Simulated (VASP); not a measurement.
# Which native defect does TiAs form most easily?, part 3 of 6

Wanted: a map of the native defects of TiAs, all in one supercell and at one level. The start is a cell from a database of measured crystal structures.

VASP 6.6.1, plane waves and PAW; the level of theory is named at each step.

So far. Step 3 (Relax the host again, on a new basis): The start already met the threshold, so nothing moved. Step 4 (The perfect supercell): The host is treated as a metal, as its relaxation found a gap under 0.3 eV or none, and only the neutral defect is run.

The database entry behind the starting cell differs from later determinations by our own check (an axis about 2.0 % long against later determinations), so it need not match the best structure at ambient conditions.

**5. Reference As**

This step: PBEsol; plane waves and PAW (As) (VASP 6.6.1).

System of this step: As. Symmetry: R-3m, No. 166, trigonal system. Conventional cell: a = 3.756 Å, b = 3.756 Å, c = 10.544 Å, α = 90.00°, β = 90.00°, γ = 120.00°. As has 3 As at 2.50 Å nearest.

The reference for As is its crystal, relaxed at the cutoff of the large cell.

Contents of INCAR:

```
SYSTEM = As
PREC = Normal
ENCUT = 300
EDIFF = 1E-05
NELM = 120
ISMEAR = 0
SIGMA = 0.1
LREAL = Auto
ALGO = Fast
GGA = PS
NBANDS = 11
LORBIT = 11
LWAVE = .FALSE.
LCHARG = .FALSE.
KPAR = 8
IBRION = 2
NSW = 25
ISIF = 3
EDIFFG = -0.02
POTIM = 0.4
```

Contents of POSCAR:

```
As
1.0
    3.6782193145     -1.8781913306      0.0000000000
    3.6782193145      1.8781913306      0.0000000000
    2.7191675635      0.0000000000      3.1085410986
As
2
Direct
    0.7740000000      0.7740000000      0.7740000000
    0.2260000000      0.2260000000      0.2260000000
```

Contents of KPOINTS:

```
Automatic mesh
0
Gamma
9 9 9
0 0 0
```

Potentials, in the order of the species: As (PBE family, release 64).

On the command line:

```sh
> mpirun -np 8 vasp_std
```

What it wrote:

```text
[banner, memory and clock lines left out]
running    8 mpi-ranks, on    1 nodes
 distrk:  each k-point on    1 cores,    8 groups
 distr:  one band on    1 cores,    1 groups

 POSCAR found type information on POSCAR As
 POSCAR found :  1 types and       2 ions
 [... a notice as in an earlier step ...]

|                                                                             |
|               ----> ADVICE to this user running VASP <----                  |
|                                                                             |
|     You have a (more or less) 'small supercell' and for smaller cells       |
|     it is recommended to use the reciprocal-space projection scheme!        |
|     The real-space optimization is not efficient for small cells and it     |
|     is also less accurate ...                                               |
|     Therefore, set LREAL=.FALSE. in the INCAR file.                         |
|                                                                             |

 [... a notice as in an earlier step ...]

 LDA part: xc-table for (Slater+PW92), standard interpolation
 POSCAR, INCAR and KPOINTS ok, starting setup
 FFT: planning ... GRIDC
 FFT: planning ... GRID_SOFT
 FFT: planning ... GRID
 WAVECAR not read
 entering main loop
       N       E                     dE             d eps       ncg     rms          rms(c)
DAV:   1     0.181579183945E+02    0.18158E+02   -0.31020E+03  1878   0.486E+02
DAV:   2    -0.925239260061E+01   -0.27410E+02   -0.26130E+02  2584   0.956E+01
DAV:   3    -0.102347670628E+02   -0.98237E+00   -0.97971E+00  2255   0.188E+01
DAV:   4    -0.102387368770E+02   -0.39698E-02   -0.39696E-02  2165   0.142E+00
DAV:   5    -0.102387479531E+02   -0.11076E-04   -0.11077E-04  2216   0.727E-02    0.348E+00
RMM:   6    -0.102133490346E+02    0.25399E-01   -0.51559E-03  1870   0.460E-01    0.208E+00
RMM:   7    -0.102003856415E+02    0.12963E-01   -0.12378E-02  1888   0.768E-01    0.686E-02
RMM:   8    -0.102004113786E+02   -0.25737E-04   -0.75508E-04  1870   0.217E-01    0.237E-02
RMM:   9    -0.102004289967E+02   -0.17618E-04   -0.80014E-05  1861   0.710E-02    0.152E-02
RMM:  10    -0.102004300509E+02   -0.10542E-05   -0.83679E-06  1308   0.223E-02
   1 F= -.10200430E+02 E0= -.10199909E+02  d E =-.102004E+02
 curvature:   0.00 expect dE= 0.000E+00 dE for cont linesearch  0.000E+00
 trial: gam= 0.00000 g(F)=  0.162E-01 g(S)=  0.452E-02 ort = 0.000E+00 (trialstep = 0.100E+01)
 search vector abs. value=  0.207E-01
 bond charge predicted
       N       E                     dE             d eps       ncg     rms          rms(c)
DAV:   1    -0.102103551612E+02   -0.99262E-02   -0.37806E-01  1927   0.343E+00    0.235E-01
RMM:   2    -0.102104159364E+02   -0.60775E-04   -0.15706E-02  1870   0.802E-01    0.171E-01
RMM:   3    -0.102098458322E+02    0.57010E-03   -0.17508E-03  1870   0.286E-01    0.456E-02
RMM:   4    -0.102098312137E+02    0.14619E-04   -0.14674E-04  1870   0.922E-02    0.183E-02
RMM:   5    -0.102098265983E+02    0.46154E-05   -0.22905E-05  1503   0.333E-02
   2 F= -.10209827E+02 E0= -.10209285E+02  d E =-.939655E-02
[...]
3 F= -.10209879E+02 E0= -.10209338E+02  d E =-.944847E-02
[...]
4 F= -.10214997E+02 E0= -.10214383E+02  d E =-.511800E-02
[...]
5 F= -.10219074E+02 E0= -.10218457E+02  d E =-.919539E-02
[...]
6 F= -.10222526E+02 E0= -.10222025E+02  d E =-.345190E-02
[...]
7 F= -.10223657E+02 E0= -.10223213E+02  d E =-.458304E-02
 curvature:  -2.02 expect dE=-0.169E-03 dE for cont linesearch -0.276E-04
 ZBRENT: extrapolating
 opt :   2.6143  next Energy=   -10.223683 (dE=-0.461E-02)
 bond charge predicted
       N       E                     dE             d eps       ncg     rms          rms(c)
DAV:   1    -0.102237113397E+02   -0.56975E-04   -0.37719E-03  2221   0.332E-01    0.312E-02
RMM:   2    -0.102236933549E+02    0.17985E-04   -0.14687E-04  1868   0.776E-02    0.168E-02
RMM:   3    -0.102236834580E+02    0.98969E-05   -0.25168E-05  1648   0.308E-02
   8 F= -.10223683E+02 E0= -.10223246E+02  d E =-.460955E-02
 curvature:  -1.89 expect dE=-0.101E-03 dE for cont linesearch -0.218E-07
 trial: gam=-0.00768 g(F)=  0.643E-05 g(S)=  0.468E-04 ort = 0.771E-05 (trialstep = 0.159E+01)
 search vector abs. value=  0.534E-04
 reached required accuracy - stopping structural energy minimisation
```

Run time: 9 s. Hardware: 8 MPI ranks of Intel Xeon Platinum 8259CL at 2.50GHz (Skylake/Cascade Lake), shared host; peak memory 0.97 GiB.

From OUTCAR (step 5):

```text
   k-points           NKPTS =     85   k-points in BZ     NKDIM =     85   number of bands    NBANDS=     11

   ENCUT  =  300.0 eV  22.05 Ry    4.70 a.u.   5.83  5.83  5.83*2*pi/ulx,y,z

   NELECT =      10.0000    total number of electrons

 E-fermi :   5.5865

 k-point     1 :       0.0000    0.0000    0.0000
  band No.  band energies     occupation
      1      -9.5159      2.00000
      2       0.0698      2.00000
      3       3.2721      2.00000
      4       3.5424      2.00000
      5       3.5424      2.00000
      6       7.7328      0.00000
      7       8.7530      0.00000
      8       8.7530      0.00000
      9      12.0412      0.00000
     10      12.0412      0.00000
    ...

  Total        0.0246715      0.0303599      0.0298184     -0.0000000     -0.0000000     -0.0017550
  in kB        0.9468358      1.1651433      1.1443636     -0.0000000     -0.0000000     -0.0673526
  external PRESSURE =       1.0854475 kB  Pullay stress =       0.0000000 kB

 POSITION                                       TOTAL-FORCE (eV/Angst)
 -----------------------------------------------------------------------------------
      7.40722     -0.00000      2.28529        -0.008720      0.000000     -0.002690
      2.21776     -0.00000      0.68423         0.008720     -0.000000      0.002690
 -----------------------------------------------------------------------------------
    total drift:                               -0.000000     -0.000000      0.000000

  FREE ENERGIE OF THE ION-ELECTRON SYSTEM (eV)
  ---------------------------------------------------
  free  energy   TOTEN  =       -10.2236834580 eV

  energy  without entropy=      -10.2228088636  energy(sigma->0) =      -10.22324616

[... 1 part as in an earlier step ...]

[... 15 further parts left out ...]
```

CONTCAR:

```
As
   1.00000000000000
     3.5307970137208935   -1.8945630245913909   -0.0553747832066043
     3.5307970137208935    1.8945630245913909   -0.0553747832066042
     2.5633854638356230   -0.0000000000000000    3.0802626408820455
  As
     2
Direct
     0.7695833395225161    0.7695833395225161    0.7695833395225162
     0.2304166604774841    0.2304166604774841    0.2304166604774838
```

The gap is read on the k-mesh alone, so it is an upper bound where the band edges lie off the mesh. The gap is under twice the smearing width, so the edge states are partly filled and the run can't tell a small gap from a semimetal. The run keeps the 12 symmetry operations of its start, so it cannot find a distortion of lower symmetry.

Step by step:

```csv
step,energy less that of the first step (eV),largest force (eV/Å),pressure (GPa),volume (Å³)
1,0.0000,0.4574,0.92,42.95
2,-0.0094,0.0625,-1.16,43.57
3,-0.0094,0.0904,-1.09,43.52
4,-0.0146,0.0320,-0.62,42.99
5,-0.0186,0.0559,0.19,42.05
6,-0.0221,0.0200,0.14,41.90
7,-0.0232,0.0054,0.12,41.77
8,-0.0233,0.0091,0.11,41.75
```

| conventional cell, symmetrised | before | after | change |
| --- | --- | --- | --- |
| a (Å) | 3.756 | 3.789 | +0.9 % |
| b (Å) | 3.756 | 3.789 | +0.9 % |
| c (Å) | 10.544 | 10.073 | -4.5 % |
| volume (Å³/atom) | 21.48 | 20.87 | -2.8 % |

The atoms that moved most (Å, as changes of fractional coordinates times the final cell):

```
atom      dx     dy      dz  length
 As1  -0.043  0.000  -0.013   0.044
 As2   0.043  0.000   0.013   0.044
```

Final coordinates:

```
As
1.0
     3.53080   -1.89456   -0.05537
     3.53080    1.89456   -0.05537
     2.56339    0.00000    3.08026
As
2
Direct
  0.76958 0.76958 0.76958
  0.23042 0.23042 0.23042
```

This step gave:

```yaml
electronic_cycles: 38
electrons: 10
free_energy_toten: -10.22 eV
energy_at_zero_smearing: -10.22 eV
fermi_energy: 5.587 eV
metallic: no
gap_on_the_k_mesh: 0.09800 eV
least_direct_gap_on_the_k_mesh: 0.5994 eV
```

The run ended after 8 ionic steps, 0.023 eV below its first step, once forces and stress met EDIFFG = -0.02.

Energy at zero smearing: -10.22325 eV.

**6. Reference Ti**

This step: PBEsol; plane waves and PAW (Ti) (VASP 6.6.1).

System of this step: Ti. The structure is hexagonal, space group P6_3/mmc (No. 194). Conventional cell: a = 2.950 Å, b = 2.950 Å, c = 4.685 Å, α = 90.00°, β = 90.00°, γ = 120.00°. Nearest to Ti lie 12 Ti at 2.90 to 2.95 Å.

The reference for Ti is its crystal, relaxed at the cutoff of the large cell.

INCAR, as its differences from that of step 5:

```diff
@@ -1,2 +1,2 @@
-SYSTEM = As
+SYSTEM = Ti
 PREC = Normal
@@ -5,3 +5,3 @@
 NELM = 120
-ISMEAR = 0
+ISMEAR = 1
 SIGMA = 0.1
@@ -10,3 +10,4 @@
 GGA = PS
-NBANDS = 11
+NBANDS = 10
+LASPH = .TRUE.
 LORBIT = 11
```

Contents of POSCAR:

```
Ti
1.0
    2.9500000000      0.0000000000      0.0000000000
   -1.4750000000      2.5547749412      0.0000000000
    0.0000000000      0.0000000000      4.6846000000
Ti
2
Direct
    0.0000000000      0.0000000000      0.0000000000
    0.3333333333      0.6666666667      0.5000000000
```

Contents of KPOINTS:

```
Automatic mesh
0
Gamma
10 10 6
0 0 0
```

The projector-augmented-wave data sets are Ti (PBE family, release 64).

On the command line:

```sh
> mpirun -np 8 vasp_std
```

What it wrote:

```text
[banner, memory and clock lines left out]
running    8 mpi-ranks, on    1 nodes
 distrk:  each k-point on    1 cores,    8 groups
 distr:  one band on    1 cores,    1 groups

 POSCAR found type information on POSCAR Ti
 POSCAR found :  1 types and       2 ions
 [... a notice as in an earlier step ...]

 [... a notice as in an earlier step ...]

 [... a notice as in an earlier step ...]

 LDA part: xc-table for (Slater+PW92), standard interpolation
 POSCAR, INCAR and KPOINTS ok, starting setup
 FFT: planning ... GRIDC
 FFT: planning ... GRID_SOFT
 FFT: planning ... GRID
 WAVECAR not read
 entering main loop
       N       E                     dE             d eps       ncg     rms          rms(c)
DAV:   1     0.407828836490E+01    0.40783E+01   -0.23567E+03  1120   0.454E+02
DAV:   2    -0.181471492209E+02   -0.22225E+02   -0.21279E+02  1146   0.923E+01
DAV:   3    -0.189586152832E+02   -0.81147E+00   -0.79476E+00  1586   0.193E+01
DAV:   4    -0.189669954671E+02   -0.83802E-02   -0.83551E-02  1390   0.172E+00
DAV:   5    -0.189670169536E+02   -0.21486E-04   -0.21486E-04  1332   0.724E-02    0.157E+01
RMM:   6    -0.167389783752E+02    0.22280E+01   -0.42106E+00  1120   0.194E+01    0.398E+00
RMM:   7    -0.165018126789E+02    0.23717E+00   -0.20236E+00  1121   0.908E+00    0.120E+00
RMM:   8    -0.165075452341E+02   -0.57326E-02   -0.29146E-01  1120   0.540E+00    0.739E-01
RMM:   9    -0.165127855224E+02   -0.52403E-02   -0.11719E-01  1121   0.215E+00    0.500E-01
RMM:  10    -0.165103718591E+02    0.24137E-02   -0.31951E-02  1120   0.179E+00    0.823E-02
RMM:  11    -0.165107464558E+02   -0.37460E-03   -0.47701E-03  1128   0.294E-01    0.255E-02
RMM:  12    -0.165107541736E+02   -0.77178E-05   -0.27810E-04  1097   0.964E-02    0.382E-02
RMM:  13    -0.165107528484E+02    0.13252E-05   -0.58448E-05  1008   0.521E-02
   1 F= -.16510753E+02 E0= -.16510140E+02  d E =-.165108E+02
 curvature:   0.00 expect dE= 0.000E+00 dE for cont linesearch  0.000E+00
 trial: gam= 0.00000 g(F)=  0.528E-47 g(S)=  0.146E+00 ort = 0.000E+00 (trialstep = 0.100E+01)
 search vector abs. value=  0.146E+00
 bond charge predicted
       N       E                     dE             d eps       ncg     rms          rms(c)
DAV:   1    -0.165966714588E+02   -0.85917E-01   -0.36812E+00  1120   0.194E+01    0.305E+00
RMM:   2    -0.165598803737E+02    0.36791E-01   -0.55071E-02  1120   0.213E+00    0.120E+00
RMM:   3    -0.165540174317E+02    0.58629E-02   -0.26458E-02  1120   0.923E-01    0.186E-01
RMM:   4    -0.165539326713E+02    0.84760E-04   -0.38136E-03  1120   0.615E-01    0.240E-01
RMM:   5    -0.165547834990E+02   -0.85083E-03   -0.37428E-03  1129   0.420E-01    0.365E-01
RMM:   6    -0.165540629900E+02    0.72051E-03   -0.25724E-03  1120   0.545E-01    0.678E-02
RMM:   7    -0.165540561763E+02    0.68137E-05   -0.14618E-04  1111   0.737E-02    0.175E-02
RMM:   8    -0.165540579128E+02   -0.17366E-05   -0.15151E-05   777   0.290E-02
   2 F= -.16554058E+02 E0= -.16553489E+02  d E =-.433051E-01
[...]
3 F= -.16564076E+02 E0= -.16563404E+02  d E =-.533234E-01
[...]
4 F= -.16564059E+02 E0= -.16563385E+02  d E =-.533060E-01
[...]
5 F= -.16564327E+02 E0= -.16563726E+02  d E =-.267974E-03
 ZBRENT: can't locate minimum, use default step
 trial-energy change:   -0.000268  1 .order   -0.000270   -0.000307   -0.000234
 step:   3.7540(harm=  3.9336)  dis= 0.00000  next Energy=   -16.564702 (dE=-0.643E-03)
 bond charge predicted
       N       E                     dE             d eps       ncg     rms          rms(c)
DAV:   1    -0.165648207165E+02   -0.48780E-03   -0.47199E-02  1120   0.132E+00    0.837E-02
RMM:   2    -0.165646695724E+02    0.15114E-03   -0.18028E-04  1110   0.118E-01    0.443E-02
RMM:   3    -0.165646136048E+02    0.55968E-04   -0.64572E-05  1066   0.500E-02    0.339E-03
RMM:   4    -0.165646135925E+02    0.12373E-07   -0.61110E-06   694   0.152E-02
   6 F= -.16564614E+02 E0= -.16564256E+02  d E =-.554702E-03
 curvature:  -1.92 expect dE=-0.703E-04 dE for cont linesearch -0.231E-04
 trial: gam= 0.00000 g(F)=  0.575E-46 g(S)=  0.366E-04 ort =-0.620E-04 (trialstep = 0.150E+01)
 search vector abs. value=  0.366E-04
 reached required accuracy - stopping structural energy minimisation
```

Run time: 9 s. Hardware: 8 MPI ranks; peak memory 0.84 GiB.

From OUTCAR (step 6):

```text
   k-points           NKPTS =     56   k-points in BZ     NKDIM =     56   number of bands    NBANDS=     10

   ENCUT  =  300.0 eV  22.05 Ry    4.70 a.u.   4.17  4.17  6.62*2*pi/ulx,y,z

   NELECT =       8.0000    total number of electrons

 E-fermi :   3.2240

 k-point     1 :       0.0000    0.0000    0.0000
  band No.  band energies     occupation
      1      -3.0213      2.00000
      2       0.4473      2.00000
      3       4.0093     -0.00000
      4       4.0093     -0.00000
      5       4.2072     -0.00000
      6       4.2116     -0.00000
      7       4.5621     -0.00000
    ...

  Total       -0.0307898     -0.0307898      0.0006806      0.0000000     -0.0000000      0.0000000
  in kB       -1.4907816     -1.4907816      0.0329538      0.0000000     -0.0000000      0.0000000
  external PRESSURE =      -0.9828698 kB  Pullay stress =       0.0000000 kB

 POSITION                                       TOTAL-FORCE (eV/Angst)
 -----------------------------------------------------------------------------------
      0.00000      0.00000      4.54492         0.000000     -0.000000      0.000000
     -0.00000      1.67403      2.27246        -0.000000      0.000000     -0.000000
 -----------------------------------------------------------------------------------
    total drift:                               -0.000000      0.000000     -0.000000

  FREE ENERGIE OF THE ION-ELECTRON SYSTEM (eV)
  ---------------------------------------------------
  free  energy   TOTEN  =       -16.5646135925 eV

  energy  without entropy=      -16.5635414808  energy(sigma->0) =      -16.56425622

[... 2 parts as in an earlier step ...]

[... 14 further parts left out ...]
```

The steps of the relaxation:

| step | energy less that of the first step (eV) | largest force (eV/Å) | pressure (GPa) | volume (Å³) |
| --- | --- | --- | --- | --- |
| 1 | 0.0000 | 0.0000 | -7.21 | 35.31 |
| 2 | -0.0433 | 0.0000 | 3.69 | 32.16 |
| 3 | -0.0533 | 0.0000 | 0.02 | 33.06 |
| 4 | -0.0533 | 0.0000 | -0.14 | 33.10 |
| 5 | -0.0536 | 0.0000 | -0.13 | 33.10 |
| 6 | -0.0539 | 0.0000 | -0.10 | 33.09 |

```csv
"conventional cell, symmetrised",before,after,change
a (Å),2.950,2.899,-1.7 %
b (Å),2.950,2.899,-1.7 %
c (Å),4.685,4.545,-3.0 %
volume (Å³/atom),17.65,16.55,-6.3 %
```

The relaxed structure:

```xyz
2
Lattice="2.8995 0.0000 0.0000 -1.4497 2.5110 0.0000 0.0000 0.0000 4.5449" Properties=species:S:1:pos:R:3 pbc="T T T"
Ti    0.0000    0.0000    0.0000
Ti    0.0000    1.6740    2.2725
```

Numbers from this step:

* electronic cycles: 36
* electrons: 8
* free energy (TOTEN): -16.56 eV
* energy at zero smearing: -16.56 eV
* Fermi energy: 3.224 eV
* metallic: yes

The run ended after 6 ionic steps, 0.054 eV below its first step, once forces and stress met EDIFFG = -0.02.

Energy at zero smearing: -16.56426 eV.

(Part 3 of 6 ends here.)

[Lines on the potential files, build, host, timing and source positions are cut from VASP's logs without a mark.]

[Logs are printed without paths, hosts, clocks, repeated set-up lines and the standing remarks that a program may print on its own settings, such as how far it seeks lower states.]

[Hosts, paths, dates, database ids (printed as entryN), source tags and the programs' standing remarks are cut or masked in the printed files.]

[Runs that stopped without an error message from VASP are left out.]

[In band tables of VASP the shares of atoms and orbitals are scaled to a sum of 1 inside the atoms' spheres.]
